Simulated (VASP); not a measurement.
## Dynamics of TiB2 at finite temperature

Wanted: temperature and structure of TiB2 along a short trajectory. The start is a cell from a database of measured crystal structures.

Calculated with VASP 6.6.1; PBE; plane waves and PAW (Ti, B).

### 1. The starting structure

The structure is hexagonal, space group P6/mmm (No. 191). The conventional cell has a = 3.029 Å, b = 3.029 Å, c = 3.228 Å, α = 90.00°, β = 90.00°, γ = 120.00°. Nearest to Ti lie 12 B at 2.38 Å. Nearest to B lie 3 B at 1.75 Å and 6 Ti at 2.38 Å. Farther neighbours are not listed.

As a file:

```
Ti B
1.0
     3.02920    0.00000    0.00000
    -1.51460    2.62336    0.00000
     0.00000    0.00000    3.22840
Ti B
1 2
Direct
  0.00000 0.00000 0.00000
  0.66667 0.33333 0.50000
  0.33333 0.66667 0.50000
```

### 2. Relax the host

The later steps need the crystal at this functional's own lattice; a raised cutoff keeps the stress reliable while the cell changes.

Input file INCAR:

```
SYSTEM = TiB2
PREC = Accurate
ENCUT = 420
EDIFF = 1E-06
NELM = 120
ISMEAR = 0
SIGMA = 0.1
LREAL = .FALSE.
ALGO = Normal
GGA = PE
NBANDS = 11
LASPH = .TRUE.
LORBIT = 11
LWAVE = .FALSE.
LCHARG = .FALSE.
KPAR = 4
IBRION = 2
NSW = 40
ISIF = 3
EDIFFG = -0.02
POTIM = 0.4
```

Input file POSCAR:

```
TiB2
1.0
    3.0292000000      0.0000000000      0.0000000000
   -1.5146000000      2.6233641531      0.0000000000
    0.0000000000      0.0000000000      3.2284000000
Ti B
1 2
Direct
    0.0000000000      0.0000000000      0.0000000000
    0.6666666667      0.3333333333      0.5000000000
    0.3333333333      0.6666666667      0.5000000000
```

Input file KPOINTS:

```
Automatic mesh
0
Gamma
7 7 6
0 0 0
```

The projector-augmented-wave data sets are Ti and B (PBE family, release 64).

The run is started by

```
> mpirun -np 4 vasp_std
```

Output:

```text
[banner, memory and clock lines left out]
running    4 mpi-ranks, on    1 nodes
 distrk:  each k-point on    1 cores,    4 groups
 distr:  one band on    1 cores,    1 groups

 POSCAR found type information on POSCAR TiB
 POSCAR found :  2 types and       3 ions
 LDA part: xc-table for (Slater+PW92), standard interpolation
 POSCAR, INCAR and KPOINTS ok, starting setup
 FFT: planning ... GRIDC
 FFT: planning ... GRID_SOFT
 FFT: planning ... GRID
 WAVECAR not read
 entering main loop
       N       E                     dE             d eps       ncg     rms          rms(c)
DAV:   1     0.155449748348E+02    0.15545E+02   -0.40285E+03   736   0.704E+02
DAV:   2    -0.273887219040E+02   -0.42934E+02   -0.40361E+02   730   0.142E+02
DAV:   3    -0.293749188493E+02   -0.19862E+01   -0.19647E+01   936   0.331E+01
DAV:   4    -0.293924281573E+02   -0.17509E-01   -0.17453E-01   898   0.283E+00
DAV:   5    -0.293926019269E+02   -0.17377E-03   -0.17372E-03   877   0.220E-01    0.225E+01
DAV:   6    -0.243226322340E+02    0.50700E+01   -0.16877E+01   881   0.355E+01    0.471E+00
DAV:   7    -0.243345657825E+02   -0.11934E-01   -0.10596E+00   812   0.793E+00    0.444E+00
DAV:   8    -0.243065468343E+02    0.28019E-01   -0.85059E-02   855   0.288E+00    0.937E-01
DAV:   9    -0.242998750153E+02    0.66718E-02   -0.34911E-02   815   0.194E+00    0.110E-01
DAV:  10    -0.242997513566E+02    0.12366E-03   -0.17308E-03   797   0.425E-01    0.412E-02
DAV:  11    -0.242997479488E+02    0.34077E-05   -0.41197E-05   806   0.545E-02    0.235E-02
DAV:  12    -0.242997386107E+02    0.93381E-05   -0.56592E-05   862   0.736E-02    0.447E-03
DAV:  13    -0.242997374658E+02    0.11450E-05   -0.30451E-06   740   0.167E-02    0.195E-03
DAV:  14    -0.242997372689E+02    0.19688E-06   -0.88943E-08   379   0.327E-03
   1 F= -.24299737E+02 E0= -.24299161E+02  d E =-.242997E+02
 curvature:   0.00 expect dE= 0.000E+00 dE for cont linesearch  0.000E+00
 trial: gam= 0.00000 g(F)=  0.688E-52 g(S)=  0.110E-02 ort = 0.000E+00 (trialstep = 0.100E+01)
 search vector abs. value=  0.110E-02
 bond charge predicted
       N       E                     dE             d eps       ncg     rms          rms(c)
DAV:   1    -0.243003053334E+02   -0.56787E-03   -0.12726E-02   743   0.103E+00    0.155E-01
DAV:   2    -0.243001735284E+02    0.13181E-03   -0.91367E-04   920   0.308E-01    0.375E-02
DAV:   3    -0.243001523255E+02    0.21203E-04   -0.54279E-05   800   0.814E-02    0.373E-02
DAV:   4    -0.243001421425E+02    0.10183E-04   -0.89202E-06   791   0.206E-02    0.266E-03
DAV:   5    -0.243001424744E+02   -0.33187E-06   -0.30665E-07   370   0.549E-03
   2 F= -.24300142E+02 E0= -.24299617E+02  d E =-.405205E-03
 trial-energy change:   -0.000405  1 .order   -0.000414   -0.001100    0.000272
 step:   0.7955(harm=  0.8020)  dis= 0.00000  next Energy=   -24.300170 (dE=-0.433E-03)
 bond charge predicted
       N       E                     dE             d eps       ncg     rms          rms(c)
DAV:   1    -0.243001755149E+02   -0.33372E-04   -0.52951E-04   743   0.210E-01    0.314E-02
DAV:   2    -0.243001710897E+02    0.44253E-05   -0.38169E-05   920   0.629E-02    0.748E-03
DAV:   3    -0.243001707199E+02    0.36979E-06   -0.22467E-06   758   0.166E-02
   3 F= -.24300171E+02 E0= -.24299637E+02  d E =-.433451E-03
 curvature:  -0.40 expect dE=-0.487E-04 dE for cont linesearch -0.828E-08
 trial: gam= 0.10614 g(F)=  0.688E-52 g(S)=  0.122E-03 ort = 0.477E-05 (trialstep = 0.959E+00)
 search vector abs. value=  0.135E-03
 bond charge predicted
       N       E                     dE             d eps       ncg     rms          rms(c)
DAV:   1    -0.243002576546E+02   -0.86565E-04   -0.16414E-03   722   0.324E-01    0.660E-02
DAV:   2    -0.243002374171E+02    0.20237E-04   -0.11619E-04  1007   0.915E-02    0.530E-02
DAV:   3    -0.243002336037E+02    0.38133E-05   -0.10688E-05   784   0.382E-02    0.223E-02
DAV:   4    -0.243002330117E+02    0.59204E-06   -0.29927E-06   725   0.107E-02
   4 F= -.24300233E+02 E0= -.24299714E+02  d E =-.622918E-04
 trial-energy change:   -0.000062  1 .order   -0.000057   -0.000117    0.000003
 step:   0.9429(harm=  0.9388)  dis= 0.00000  next Energy=   -24.300233 (dE=-0.623E-04)
 reached required accuracy - stopping structural energy minimisation
```

It took 6.2 s on 4 MPI ranks of Intel Xeon 6975P-C (Granite Rapids), shared host; peak memory 0.55 GiB; 16 s of CPU time.

The logs omit lines about the potential files and the build; timing stands in the text.

OUTCAR, selected parts (step 2):

```text
ion  position               nearest neighbor table
   1  0.000  0.000  0.000-   2 2.38   3 2.38   2 2.38   3 2.38   3 2.38   3 2.38   2 2.38   2 2.38
                             2 2.38   2 2.38   3 2.38   3 2.38
   2  0.667  0.333  0.500-   3 1.75   3 1.75   3 1.75   1 2.38   1 2.38   1 2.38   1 2.38   1 2.38
                             1 2.38
   3  0.333  0.667  0.500-   2 1.75   2 1.75   2 1.75   1 2.38   1 2.38   1 2.38   1 2.38   1 2.38
                             1 2.38

  LATTYP: Found a hexagonal cell.
 ALAT       =     3.0292000000
 C/A-ratio  =     1.0657599366

 Subroutine GETGRP returns: Found 24 space group operations
 (whereof 24 operations were pure point group operations)

The static configuration has the point symmetry D_6h.

 Found     32 irreducible k-points:

   k-points           NKPTS =     32   k-points in BZ     NKDIM =     32   number of bands    NBANDS=     11

   dimension x,y,z NGX =    20 NGY =   20 NGZ =   24
   dimension x,y,z NGXF=    40 NGYF=   40 NGZF=   48

   ENCUT  =  420.0 eV  30.87 Ry    5.56 a.u.   5.06  5.06  5.39*2*pi/ulx,y,z

   NELECT =      10.0000    total number of electrons

 k-points in reciprocal lattice and weights: Automatic mesh
   0.00000000  0.00000000  0.00000000       0.003
   0.14285714 -0.00000000  0.00000000       0.020
   0.28571429 -0.00000000  0.00000000       0.020
   0.42857143 -0.00000000  0.00000000       0.020
   0.14285714  0.14285714  0.00000000       0.020
   0.28571429  0.14285714  0.00000000       0.041
   0.42857143  0.14285714  0.00000000       0.020
   0.28571429  0.28571429  0.00000000       0.020
   0.00000000  0.00000000  0.16666667       0.007
[...]
0.42857143  0.14285714  0.50000000       0.020
   0.28571429  0.28571429  0.50000000       0.020

 average (electrostatic) potential at core
       1 -23.5125       2 -25.9650       3 -25.9650

 E-fermi :   6.2735

 k-point     1 :       0.0000    0.0000    0.0000
  band No.  band energies     occupation
      1      -7.1010      2.00000
      2       3.7601      2.00000
      3       3.7601      2.00000
      4       4.1447      2.00000
      5       4.2691      2.00000
      6       8.1818      0.00000
      7       8.1818      0.00000
      8       9.9966      0.00000
      9       9.9966      0.00000
     10      12.1020      0.00000
    ...

 k-point     2 :       0.1429   -0.0000    0.0000
  band No.  band energies     occupation
      1      -6.7217      2.00000
      2       2.7272      2.00000
      3       3.6927      2.00000
      4       3.8558      2.00000
      5       4.4392      2.00000
      6       8.0753      0.00000
      7       8.8013      0.00000
      8       8.9520      0.00000
      9       9.1738      0.00000
     10      13.0734      0.00000
    ...

 k-point     3 :       0.2857   -0.0000    0.0000
  band No.  band energies     occupation
      1      -5.6293      2.00000
      2       0.5410      2.00000
      3       3.4283      2.00000
      4       3.4454      2.00000
      5       4.4920      2.00000
      6       7.8454      0.00000
      7       8.4972      0.00000
      8       8.8009      0.00000
      9       9.7922      0.00000
     10      13.5746      0.00000
    ...

  Total        0.0033313      0.0033313      0.0019028      0.0000000     -0.0000000     -0.0000000
  in kB        0.2076918      0.2076918      0.1186344      0.0000000     -0.0000000     -0.0000000
  external PRESSURE =       0.1780060 kB  Pullay stress =       0.0000000 kB

  energy-cutoff  :      420.00
  volume of cell :       25.70
      direct lattice vectors                 reciprocal lattice vectors
     3.035185402 -0.000000000  0.000000000     0.329469165  0.190219111 -0.000000000
    -1.517592701  2.628547663 -0.000000000     0.000000000  0.380438222 -0.000000000
    -0.000000000  0.000000000  3.221089918    -0.000000000  0.000000000  0.310453923

 POSITION                                       TOTAL-FORCE (eV/Angst)
 -----------------------------------------------------------------------------------
     -0.00000      0.00000      3.22109        -0.000000      0.000000     -0.000000
      1.51759      0.87618      1.61054         0.000000     -0.000000     -0.000000
     -0.00000      1.75237      1.61054        -0.000000      0.000000      0.000000
 -----------------------------------------------------------------------------------
    total drift:                               -0.000000      0.000000     -0.000000

  FREE ENERGIE OF THE ION-ELECTRON SYSTEM (eV)
  ---------------------------------------------------
  free  energy   TOTEN  =       -24.3002330117 eV

  energy  without entropy=      -24.2991949646  energy(sigma->0) =      -24.29971399

 reached required accuracy - stopping structural energy minimisation

 total charge
# of ion       s       p       d       tot
------------------------------------------
    1        0.456   0.812   2.818   4.086
    2        0.687   1.317   0.000   2.004
    3        0.687   1.317   0.000   2.004
--------------------------------------------------
tot          1.830   3.445   2.818   8.094

[... 3 further parts left out ...]
```

CONTCAR:

```
TiB2
   1.00000000000000
     3.0351854021627380   -0.0000000000000000    0.0000000000000000
    -1.5175927010813690    2.6285476634245377   -0.0000000000000000
    -0.0000000000000000    0.0000000000000000    3.2210899176372201
  Ti              B
     1     2
Direct
     0.0000000000000000    0.0000000000000000    1.0000000000000000
     0.6666666667000030    0.3333333332999970    0.5000000000000000
     0.3333333332999970    0.6666666667000030    0.5000000000000000
```

The k-mesh is coarse for a metal. The data set Ti keeps the semicore shell frozen, which is cheaper and a little less accurate. The run keeps the 24 symmetry operations of its start, so it cannot find a distortion of lower symmetry.

Step by step:

```csv
step,energy less that of the first step (eV),largest force (eV/Å),pressure (GPa),volume (Å³)
1,0.0000,0.0000,0.61,25.66
2,-0.0004,0.0000,-0.51,25.75
3,-0.0004,0.0000,-0.28,25.73
4,-0.0005,0.0000,0.02,25.70
```

```csv
"conventional cell, symmetrised",before,after,change
a (Å),3.029,3.035,+0.2 %
b (Å),3.029,3.035,+0.2 %
c (Å),3.228,3.221,-0.2 %
volume (Å³/atom),8.55,8.57,+0.2 %
```

The relaxed structure:

```
Ti B
1.0
     3.03519    0.00000    0.00000
    -1.51759    2.62855    0.00000
     0.00000    0.00000    3.22109
Ti B
1 2
Cartesian
  0.0000 0.0000 0.0000
  1.5176 0.8762 1.6105
  0.0000 1.7524 1.6105
```

This step gave:

| Item | Value |
| --- | --- |
| electronic cycles | 26 |
| electrons | 10 |
| free energy (TOTEN) | -24.30 eV |
| energy at zero smearing | -24.30 eV |
| Fermi energy | 6.274 eV |
| labelled metallic, from the levels on this mesh | yes |

The run ended after 4 ionic steps, 0.000 eV below its first step, once forces and stress met EDIFFG = -0.02.

(Part 1 of 3 ends here.)

[Lines on the potential files, build, host, timing and source positions are cut from VASP's logs without a mark.]

[Logs are printed without paths, hosts, clocks, repeated set-up lines and the standing remarks that a program may print on its own settings, such as how far it seeks lower states.]

[Hosts, paths, dates, database ids (printed as entryN), source tags and the programs' standing remarks are cut or masked in the printed files.]

[Runs that stopped without an error message from VASP are left out.]
